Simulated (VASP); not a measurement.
Here is a VASP 6.6.1 calculation.

Contents of INCAR:

```
SYSTEM = YF3
PREC = Accurate
ENCUT = 520
EDIFF = 1E-6
ISMEAR = 0
SIGMA = 0.02
LREAL = Auto
LASPH = .True.
NELM = 100
ALGO = Normal
ISIF = 2
LWAVE = .False.
LCHARG = .True.
GGA = PS
LELF = .True.
LVHAR = .True.
NBANDS = 78
```

Contents of KPOINTS:

```
regular mesh
0
Gamma
  4 4 6
  0 0 0
```

File POSCAR:

```
YF3
1.0
    6.3285766733      0.0000000000      0.0000000000
    0.0000000000      6.8398969521      0.0000000000
    0.0000000000      0.0000000000      4.3716834592
Y F
4 12
Direct
    0.3690470387      0.2500000000      0.0611559380
    0.1309529613      0.7500000000      0.5611559380
    0.8690470387      0.2500000000      0.4388440620
    0.6309529613      0.7500000000      0.9388440620
    0.5231762867      0.2500000000      0.5896996412
    0.9768237133      0.7500000000      0.0896996412
    0.0231762867      0.2500000000      0.9103003588
    0.4768237133      0.7500000000      0.4103003588
    0.1650366751      0.0631326276      0.3777350697
    0.3349633249      0.9368673724      0.8777350697
    0.6650366751      0.4368673724      0.1222649303
    0.8349633249      0.5631326276      0.6222649303
    0.8349633249      0.9368673724      0.6222649303
    0.6650366751      0.0631326276      0.1222649303
    0.3349633249      0.5631326276      0.8777350697
    0.1650366751      0.4368673724      0.3777350697
```

Potentials or basis: VASP PAW PBE potentials, release 64 (Y_sv, F).

Run with:

```bash
$ cat potpaw_PBE.64/Y_sv/POTCAR potpaw_PBE.64/F/POTCAR > POTCAR
$ mpirun -np 1 vasp_std > vasp.out
```

Task: What does it give for the pressure?

Result: -0.2 GPa.

Task: Estimate the band gap on the k mesh.

Result: 7.86 eV.

Task: What does it give for the largest force?

Result: 0.005 eV/Å.

Stress tensor (GPa, compression positive):
```
-0.15  0.00  0.00
 0.00 -0.27  0.00
 0.00  0.00 -0.29
```

Caveat: the PAW data sets were made with another functional, which shifts forces and pressure a little. A k mesh can miss the band edges.

Timing: the PBEsol single point behind this (16 atoms in its input) took 27 min of wall time on one MPI rank of Intel Xeon 8259CL. The host was shared, so the time is rough.
